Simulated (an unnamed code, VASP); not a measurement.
**CaClF (Rorisite): VASP beside the unnamed code**

Aim: how closely do two programs agree when they are given the same cell, functional and k mesh?

Calculated with the unnamed code; plane waves, with VASP 6.6.1 beside it; single point at LDA.

**1. Starting point**

Symmetry: P4/nmm, No. 129, tetragonal system. The conventional cell has a = 3.894 Å, b = 3.894 Å, c = 6.818 Å, α = 90.00°, β = 90.00°, γ = 90.00°. Nearest to Ca lie 4 F at 2.36 Å and 5 Cl at 2.96 to 3.05 Å. Nearest to Cl lie 5 Ca at 2.96 to 3.05 Å. F has 4 Ca at 2.36 Å nearest. Farther neighbours and most contacts between anions are not listed.

**2. The unnamed code: single point, LDA**

The unnamed code runs on its default PAW (the set named soft_2) files.

A single point gives forces, pressure and levels at one fixed geometry, so differences don't come from the geometry; what else differs is listed under the comparison.

input.yaml

```yaml
crystal:
  lattice:
    - [3.894, 0.0, 0.0]
    - [0.0, 3.894, 0.0]
    - [0.0, 0.0, 6.818]
  atoms:
    - { symbol: Ca, position: [0.0, 0.5, 0.8038] }
    - { symbol: Ca, position: [0.5, 0.0, 0.1962] }
    - { symbol: Cl, position: [0.0, 0.5, 0.3568] }
    - { symbol: Cl, position: [0.5, 0.0, 0.6432] }
    - { symbol: F, position: [0.5, 0.5, 0.0] }
    - { symbol: F, position: [0.0, 0.0, 0.0] }
hamiltonian:
  xc: lda
  pseudopotentials: { kind: paw }
kpoints:
  mp_grid: { grid: [5, 5, 3] }
scf:
  occupations: { method: gaussian, width: 0.01 }
  n_extra_bands: 5
output:
  forces: true
  stress: true
  eigenvalues: true
```

Command:

```sh
$ dft run input.yaml --threads 4 --pin off --max-ram 9216MiB --backend cpu --events-out ev --progress --plain --runs-dir out
```

Numbers of over 12 decimals in the logs are rounded to 6 here.

Output:

```text
scf.n_extra_bands = 5 over 24 filled bands (N_el = 48.0): the run solves 29 bands
Engine: dft, aarch64-unknown-linux-gnu
Pseudopotentials: kind: paw
Pseudopotential: Ca, paw, valence charge 10, recommended cutoff 420 eV (normal), Ca.paw
Pseudopotential: Cl, paw, valence charge 7, recommended cutoff 420 eV (normal), Cl.paw
Pseudopotential: F, paw, valence charge 7, recommended cutoff 420 eV (normal), F.paw
Functional definition: SPW92
  exchange = slater_x
  correlation = pw_c
Crystal: 6 atoms, lattice volume = 103.383 Å³
Basis set: ecut = 420 eV, 2063 PW (Γ)
Bands: 29, of which v1, the nominal top of the filled ones, is band 24 counted from 1 (23 counted from 0)
Symmetry: 16 space group operations
Space group: P4/nmm (ITA 129), of the structure as read, at distance tolerance 4.7e-5 Å
k-points: 12 of 75
Non-local potential: Ca, projectors of the file, l = 0: 3, l = 1: 2, l = 2: 2
Non-local potential: Cl, projectors of the file, l = 0: 2, l = 1: 2, l = 2: 2
Non-local potential: F, projectors of the file, l = 0: 2, l = 1: 2, l = 2: 1
PAW form: soft (Blöchl's): semilocal exchange-correlation on the pseudo side does not see the compensation charge
PAW frozen core: Ca, regenerated for the run's functional, and the local potential with it (the file was generated under x = pbe(κ = 0.804, μ = 0.219515), c = pbe(β = 0.066725))
PAW frozen core: Cl, regenerated for the run's functional, and the local potential with it (the file was generated under x = pbe(κ = 0.804, μ = 0.219515), c = pbe(β = 0.066725))
PAW frozen core: F, regenerated for the run's functional, and the local potential with it (the file was generated under x = pbe(κ = 0.804, μ = 0.219515), c = pbe(β = 0.066725))
PAW one-centre angular grid: Ca, 110 points (default); XC on 64 Gauss nodes
PAW one-centre angular grid: Cl, 110 points (default); XC on 64 Gauss nodes
PAW one-centre angular grid: F, 110 points (default); XC on 64 Gauss nodes
Initial density: superposition of atomic densities (neutral atoms: chi_scale 0, normalization atom), corrected by the library's trained network
Initial wavefunctions: pseudopotential atomic-orbital guess
Functional: x = slater, c = lda
SCF iter   1: F=—  HF=-7234.906033 eV  |F-HF|=—  |Δ(HF+E_count)|=         —  Δρ=1.40e-2  dr2=1.58e-1  ethr=1.77e-3  ⟨swp⟩=9.0  Hψ=1878  notcnv=0
preconditioner: auto → Resta (q_TF=auto, 2.401 Å⁻¹)  ε∞=3.3  [insulator: Δε(μ)=5.253 eV  Ē_g=16.073 eV  σ=0.010 eV  W_gap=1.00  n_scr=20 (ndim 8)  ℏωp=24.2 eV  f_vac=0.000  D(μ)=0.00/eV (n_scr^D=0)  ε∞_Penn≈3.3]
SCF iter   2: F=—  HF=-7234.862916 eV  |F-HF|=—  |Δ(HF+E_count)|=   4.31e-2  Δρ=4.90e-3  dr2=1.40e-2  ethr=3.28e-4  ⟨swp⟩=2.1  Hψ=753  notcnv=0  defer=11
SCF iter   3: F=—  HF=-7234.859534 eV  |F-HF|=—  |Δ(HF+E_count)|=   3.38e-3  Δρ=2.14e-3  dr2=3.35e-3  ethr=2.92e-5  ⟨swp⟩=2.1  Hψ=529  notcnv=0  defer=12
SCF iter   4: F=—  HF=-7234.858711 eV  |F-HF|=—  |Δ(HF+E_count)|=   8.23e-4  Δρ=3.76e-4  dr2=8.19e-5  ethr=6.99e-6  ⟨swp⟩=2.7  Hψ=600  notcnv=0  defer=12
SCF iter   5: F=—  HF=-7234.858710 eV  |F-HF|=—  |Δ(HF+E_count)|=   2.52e-7  Δρ=6.22e-5  dr2=2.25e-6  ethr=1.71e-7  ⟨swp⟩=1.1  Hψ=350  notcnv=0  defer=12
SCF iter   6: F=-7234.858712 eV  HF=-7234.858712 eV  |F-HF|=2.83e-8  |Δ(HF+E_count)|=   1.24e-6  Δρ=1.03e-5  dr2=8.17e-8  ethr=2.08e-10  ⟨swp⟩=7.9  Hψ=1733  notcnv=0
SCF 1 converged in 6 iterations: F = -7234.858712 eV  dr2 = 8.17e-8
  greatest PAW one-centre occupation: 0.996 electrons in one spin orbital (limit 2), on the Ca atom at site 1 (counted from 0), in its partial waves of l = 0
SCF converged after 6 iterations
Free energy (F): -7234.858712 eV
Harris-Foulkes:  -7234.858712 eV  (|F-HF|=2.83e-8)
Internal energy: -7234.858712 eV  (E = F + TS)
E sigma→0 (E₀):  -7234.858712 eV
Fermi energy:    7.150580 eV
--- Per-component energies (eV) ---
  E_band       = -342.410511
  E_kinetic    = 1287.838621
  E_local      = -3232.606618  (includes V_loc(G=0)·N_el)
  E_nonlocal   = 344.825701
  E_hartree    = 1153.725893
  E_xc         = -640.587226
  E_vxc        = -787.920888  (∫ρ·V_xc dr)
  E_paw        = -3257.719402  (= ΣΔE_a)
  E_vpaw       = -261.998635  (= ΣTr[D̂ρ^β])
  E_aug_tail   = 0.004207  (compensation charges beyond the density's cutoff)
  E_ewald      = -2891.513706
  E_core_change = 1.173818  (= ΣΔE_core)
  E_smearing   = -0.000000  (= −TS)
  E_closure    = -0.000000  (closes the sum)
  Σ components = -7234.858712   (vs F -7234.858712, Δ=0.00e0)
--- Forces (eV/Å), atoms counted from 1 ---
  atom   1  Ca     0.00000000     0.00000000     0.32129374
  atom   2  Ca     0.00000000     0.00000000    -0.32129374
  atom   3  Cl     0.00000000     0.00000000    -0.07154475
  atom   4  Cl     0.00000000     0.00000000     0.07154475
  atom   5  F      0.00000000     0.00000000    -0.00000000
  atom   6  F      0.00000000     0.00000000     0.00000000
  max |Σ_I F_I| component: 2.08e-17 eV/Å
--- Stress (GPa, compression-positive) ---
       -5.661422       0.000000       0.000000
        0.000000      -5.661422       0.000000
        0.000000       0.000000      -5.368027
  P = ⅓ Tr σ = -5.5636 GPa (-55.636 kbar)
--- Band table (eV; the first three rows and the last of 12) ---
  k-point 0: bands = [... 20 lower, 3.3487, 4.3868, 4.4570, 4.4570, 9.8441, 10.4358, 10.8046, 11.2832, ... 1 higher]
  k-point 1: bands = [... 20 lower, 3.4206, 3.9661, 4.4340, 4.4340, 10.1613, 11.0192, 11.1292, 11.3009, ... 1 higher]
  k-point 2: bands = [... 20 lower, 3.4291, 4.0308, 4.3221, 4.3938, 10.4831, 10.9861, 11.1703, 11.3441, ... 1 higher]
  k-point 11: bands = [... 20 lower, 3.4302, 3.7452, 3.8231, 4.0203, 11.5349, 11.6066, 11.8913, 12.0251, ... 1 higher]
```

It took 1.4 s on 4 threads of Arm Neoverse N1, shared host; peak memory 0.35 GiB; 4.2 s of CPU time.

The column dr2 measures how far the density is from self-consistency, as an energy; F and HF (Harris–Foulkes) agree once it is small.

The run ends at a pressure of -5.56 GPa, with forces up to 0.32 eV/Å.

**3. VASP: single point, LDA**

The same cell, functional (in two slightly different forms), mesh and smearing now go to VASP, with its own data sets and cutoff.

Lines of VASP's logs that name or quote its potential files are left out.

INCAR

```
SYSTEM = CaClF
PREC = Accurate
ENCUT = 520
EDIFF = 1E-07
NELM = 100
ISMEAR = 0
SIGMA = 0.01
LREAL = .FALSE.
ALGO = Normal
GGA = CA
NBANDS = 30
LORBIT = 11
LWAVE = .FALSE.
LCHARG = .FALSE.
KPAR = 2
```

POSCAR

```
CaClF
1.0
    3.8940000000      0.0000000000      0.0000000000
    0.0000000000      3.8940000000      0.0000000000
    0.0000000000      0.0000000000      6.8180000000
Ca Cl F
2 2 2
Direct
    0.0000000000      0.5000000000      0.8038000000
    0.5000000000      0.0000000000      0.1962000000
    0.0000000000      0.5000000000      0.3568000000
    0.5000000000      0.0000000000      0.6432000000
    0.5000000000      0.5000000000      0.0000000000
    0.0000000000      0.0000000000      0.0000000000
```

KPOINTS

```
Automatic mesh
0
Gamma
5 5 3
0 0 0
```

PAW data sets: Ca_sv, Cl and F (PBE family, release 64).

Command:

```sh
$ mpirun -np 2 vasp_std
```

Output:

```text
[banner, memory and clock lines left out]
running    2 mpi-ranks, on    1 nodes
 distrk:  each k-point on    1 cores,    2 groups
 distr:  one band on    1 cores,    1 groups

 POSCAR found type information on POSCAR CaClF
 POSCAR found :  3 types and       6 ions
|                                                                             |
|               ----> ADVICE to this user running VASP <----                  |
|                                                                             |
|     You enforced a specific xc type in the INCAR file but a different       |
|     [... a line on the potential file left out ...]
|     I HOPE YOU KNOW WHAT YOU ARE DOING!                                     |
|                                                                             |

 LDA part: xc-table for (Slater(with rela. corr.)+CA(PZ))
 , standard interpolation
 POSCAR, INCAR and KPOINTS ok, starting setup
 FFT: planning ... GRIDC
 FFT: planning ... GRID_SOFT
 FFT: planning ... GRID
 WAVECAR not read
 entering main loop
       N       E                     dE             d eps       ncg     rms          rms(c)
DAV:   1     0.463387426019E+03    0.46339E+03   -0.24079E+04   720   0.155E+03
DAV:   2    -0.659665007446E+00   -0.46405E+03   -0.44733E+03   934   0.419E+02
DAV:   3    -0.333590631007E+02   -0.32699E+02   -0.32597E+02   992   0.108E+02
DAV:   4    -0.348585450107E+02   -0.14995E+01   -0.14978E+01  1208   0.181E+01
DAV:   5    -0.348977281285E+02   -0.39183E-01   -0.39176E-01   948   0.246E+00    0.879E+00
DAV:   6    -0.335846999711E+02    0.13130E+01   -0.62542E+00   874   0.135E+01    0.434E+00
DAV:   7    -0.335331148960E+02    0.51585E-01   -0.52617E-01  1138   0.411E+00    0.224E+00
DAV:   8    -0.334974037533E+02    0.35711E-01   -0.79044E-02   868   0.201E+00    0.434E-01
DAV:   9    -0.334941662522E+02    0.32375E-02   -0.21827E-02  1066   0.103E+00    0.145E-01
DAV:  10    -0.334945223664E+02   -0.35611E-03   -0.42142E-03   936   0.347E-01    0.895E-02
DAV:  11    -0.334944982147E+02    0.24152E-04   -0.22220E-04  1058   0.755E-02    0.629E-02
DAV:  12    -0.334944923669E+02    0.58479E-05   -0.30387E-04   960   0.119E-01    0.254E-02
DAV:  13    -0.334944836274E+02    0.87395E-05   -0.52713E-05   970   0.557E-02    0.463E-03
DAV:  14    -0.334944841004E+02   -0.47302E-06   -0.63981E-06   888   0.131E-02    0.226E-03
DAV:  15    -0.334944840922E+02    0.82136E-08   -0.59401E-07   794   0.444E-03
   1 F= -.33494484E+02 E0= -.33494484E+02  d E =-.172413E-63
```

From OUTCAR (step 3):

```text
ion  position               nearest neighbor table
   1  0.000  0.500  0.804-   5 2.36   6 2.36   6 2.36   5 2.36
   2  0.500  0.000  0.196-   5 2.36   6 2.36   5 2.36   6 2.36
   3  0.000  0.500  0.357-
   4  0.500  0.000  0.643-
   5  0.500  0.500  0.000-   1 2.36   2 2.36   2 2.36   1 2.36
   6  0.000  0.000  0.000-   1 2.36   2 2.36   1 2.36   2 2.36

  LATTYP: Found a simple tetragonal cell.
 ALAT       =     3.8940000000
 C/A-ratio  =     1.7508988187

 Subroutine GETGRP returns: Found 16 space group operations
 (whereof  8 operations were pure point group operations)

The static configuration has the point symmetry D_2d.
 The point group associated with its full space group is D_4h.

 Found     12 irreducible k-points:

   k-points           NKPTS =     12   k-points in BZ     NKDIM =     12   number of bands    NBANDS=     30

   dimension x,y,z NGX =    30 NGY =   30 NGZ =   54
   dimension x,y,z NGXF=    60 NGYF=   60 NGZF=  108

   ENCUT  =  520.0 eV  38.22 Ry    6.18 a.u.   7.24  7.24 12.68*2*pi/ulx,y,z

   NELECT =      48.0000    total number of electrons

 k-points in reciprocal lattice and weights: Automatic mesh
   0.00000000  0.00000000  0.00000000       0.013
   0.20000000  0.00000000  0.00000000       0.053
   0.40000000  0.00000000  0.00000000       0.053
   0.20000000  0.20000000  0.00000000       0.053
   0.40000000  0.20000000  0.00000000       0.107
   0.40000000  0.40000000  0.00000000       0.053
   0.00000000  0.00000000  0.33333333       0.027
   0.20000000  0.00000000  0.33333333       0.107
   0.40000000  0.00000000  0.33333333       0.107
   0.20000000  0.20000000  0.33333333       0.107
   0.40000000  0.20000000  0.33333333       0.213
   0.40000000  0.40000000  0.33333333       0.107

 average (electrostatic) potential at core
       1 -45.3310       2 -45.3310       3 -92.0316       4 -92.0316       5 -75.9974
       6 -75.9974

 E-fermi :   1.0973

 k-point     1 :       0.0000    0.0000    0.0000
  band No.  band energies     occupation
    ...
     20      -0.1326      2.00000
     21      -0.1326      2.00000
     22       0.9096      2.00000
     23       0.9798      2.00000
     24       0.9798      2.00000
     25       6.3691      0.00000
     26       6.9695      0.00000
     27       7.3319      0.00000
     28       7.8048      0.00000
     29       8.0053      0.00000
    ...

 k-point     2 :       0.2000    0.0000    0.0000
  band No.  band energies     occupation
    ...
     20      -0.3914      2.00000
     21      -0.0524      2.00000
     22       0.5524      2.00000
     23       0.8440      2.00000
     24       0.9153      2.00000
     25       7.0088      0.00000
     26       7.5097      0.00000
     27       7.7001      0.00000
     28       7.8656      0.00000
     29       8.0515      0.00000
    ...

 k-point     3 :       0.4000    0.0000    0.0000
  band No.  band energies     occupation
    ...
     20      -0.6501      2.00000
     21       0.1841      2.00000
     22       0.5257      2.00000
     23       0.5323      2.00000
     24       0.7844      2.00000
     25       7.4112      0.00000
     26       7.4960      0.00000
     27       7.8000      0.00000
     28       7.9949      0.00000
     29       8.2616      0.00000
    ...

  Total       -3.5235670     -3.5235670     -3.3541288      0.0000000      0.0000000      0.0000000
  in kB      -54.6064851    -54.6064851    -51.9806160      0.0000000      0.0000000      0.0000000
  external PRESSURE =     -53.7311954 kB  Pullay stress =       0.0000000 kB

  energy-cutoff  :      520.00
  volume of cell :      103.38
      direct lattice vectors                 reciprocal lattice vectors
     3.894000000  0.000000000  0.000000000     0.256805342  0.000000000  0.000000000
     0.000000000  3.894000000  0.000000000     0.000000000  0.256805342  0.000000000
     0.000000000  0.000000000  6.818000000     0.000000000  0.000000000  0.146670578

 POSITION                                       TOTAL-FORCE (eV/Angst)
 -----------------------------------------------------------------------------------
      0.00000      1.94700      5.48031         0.000000      0.000000      0.277624
      1.94700      0.00000      1.33769         0.000000     -0.000000     -0.277624
      0.00000      1.94700      2.43266         0.000000     -0.000000     -0.065839
      1.94700      0.00000      4.38534         0.000000      0.000000      0.065839
      1.94700      1.94700      0.00000         0.000000      0.000000      0.000000
      0.00000      0.00000      0.00000         0.000000     -0.000000      0.000000
 -----------------------------------------------------------------------------------
    total drift:                                0.000000      0.000000     -0.000000

  FREE ENERGIE OF THE ION-ELECTRON SYSTEM (eV)
  ---------------------------------------------------
  free  energy   TOTEN  =       -33.4944840922 eV

  energy  without entropy=      -33.4944840922  energy(sigma->0) =      -33.49448409

 total charge
# of ion       s       p       d       tot
------------------------------------------
    1        2.018   5.846   0.208   8.071
    2        2.018   5.846   0.208   8.071
    3        1.576   3.516   0.000   5.092
    4        1.576   3.516   0.000   5.092
    5        1.725   4.354   0.000   6.079
    6        1.725   4.354   0.000   6.079
--------------------------------------------------
tot         10.637  27.432   0.417  38.486

[... 3 further parts left out ...]
```

The PAW data sets were made with PBE, though LDA sets exist; this is a small mismatch.

**4. Differences**

Known differences besides the PAW data sets themselves: the two LDA forms differ slightly; the cutoff is 420 eV in the unnamed code and 520 eV in VASP; the unnamed code makes its cores anew for this functional, VASP keeps those of its PBE data sets. Total energies have different zeros and are not compared.

Both answers:

```
              quantity  unnamed  VASP  difference
        pressure (GPa)   -5.56  -5.37       -0.19
gap on the k mesh (eV)   5.387  5.389      -0.002
```

Forces (eV/Å; atoms numbered as in POSCAR):

```
atom       unnamed x, y, z          VASP x, y, z
 Ca1   0.000, 0.000, 0.321   0.000, 0.000, 0.278
 Ca2  0.000, 0.000, -0.321  0.000, 0.000, -0.278
 Cl3  0.000, 0.000, -0.072  0.000, 0.000, -0.066
 Cl4   0.000, 0.000, 0.072   0.000, 0.000, 0.066
  F5   0.000, 0.000, 0.000   0.000, 0.000, 0.000
  F6   0.000, 0.000, 0.000   0.000, 0.000, 0.000
```

The forces differ by 15 meV/Å r.m.s., which is 15.4 % of the r.m.s. force of 0.10 eV/Å (both taken over all components). The unnamed code's pressure holds a Pulay correction of 0.33 GPa; VASP's holds none.

**5. What moves the difference**

The difference is large enough to ask for its cause, so further runs change the set-up of one program at a time, as the table lists.

```
                                                           run  r.m.s. force difference (meV/Å)
                                                      as above                               15
cores kept as stored, as VASP does, whose cores stay as stored                               14
                            unnamed's all-electron LAPW method                               14
                     unnamed's larger PAW set (cutoff 1300 eV)                               15
                   norm-conserving potentials (cutoff 1143 eV)                               20
```

Wall times of the further runs, in the table's order: the unnamed code 1.3 s, the unnamed code 9.7 s, the unnamed code 11 s and the unnamed code 6.9 s, on 4 threads of Arm Neoverse N1, shared host.

**6. Results**

```json
{"r.m.s. force difference (single point, LDA)": "15 meV/Å"}
```

What this shows: The r.m.s. force difference is 15 meV/Å (single point, LDA), beyond the 12 meV/Å picked in this series as the mark of a large difference. For single point, LDA: no further run halves the r.m.s. force difference; only the unnamed code's side was varied. The all-electron run, which needs no data set, lies 14 meV/Å from VASP, against 15 for the unnamed code's PAW result. How closely two codes agree says nothing of how well the functional describes the real material.

[Lines on the potential files, build, host, timing and source positions are cut from VASP's logs without a mark.]

[Logs are printed without paths, hosts, clocks, repeated set-up lines and the standing remarks that a program may print on its own settings, such as how far it seeks lower states.]

[Hosts, paths, dates, database ids (printed as entryN), source tags and the programs' standing remarks are cut or masked in the printed files.]
